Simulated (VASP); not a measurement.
Q: What does VASP with LDA (Ceperley-Alder, Perdew-Zunger), VASP's LDA PAW potentials (set 64) give for Bi2Te3 (tetradymite)?

A: 
```
Item                                                                                                                Result
---------------------------------------------  ---------------------------------------------------------------------------
space group                                                                                                     R-3m (166)
cell                                           a = 4.354 Å, b = 4.354 Å, c = 29.881 Å, α = 90.00°, β = 90.00°, γ = 120.00°
volume per atom                                                                                              32.70 Å³/atom
band gap (over mesh and band path)                                                                                 0.14 eV
smallest direct gap (over mesh and band path)                                                                      0.14 eV
band-edge character                                                                                         direct, Γ to Γ
density                                                                                                         8.13 g/cm³
```
Measured: a 4.386 Å (computed value off by -0.7 %), c 30.497 Å (computed value off by -2.0 %), as given by Xin Luo et al., Physical Review B (2012), arXiv:1308.1523. The calculation is for a static lattice, while the measured a, c hold thermal and zero-point effects, which are part of the difference. Unless said otherwise, spin-orbit coupling is left out, though it shifts the bands of the heavy elements here.

The compound is Bi2Te3 in the tetradymite structure. It was relaxed first. Symmetry was kept, so distortions that lower it aren't found.
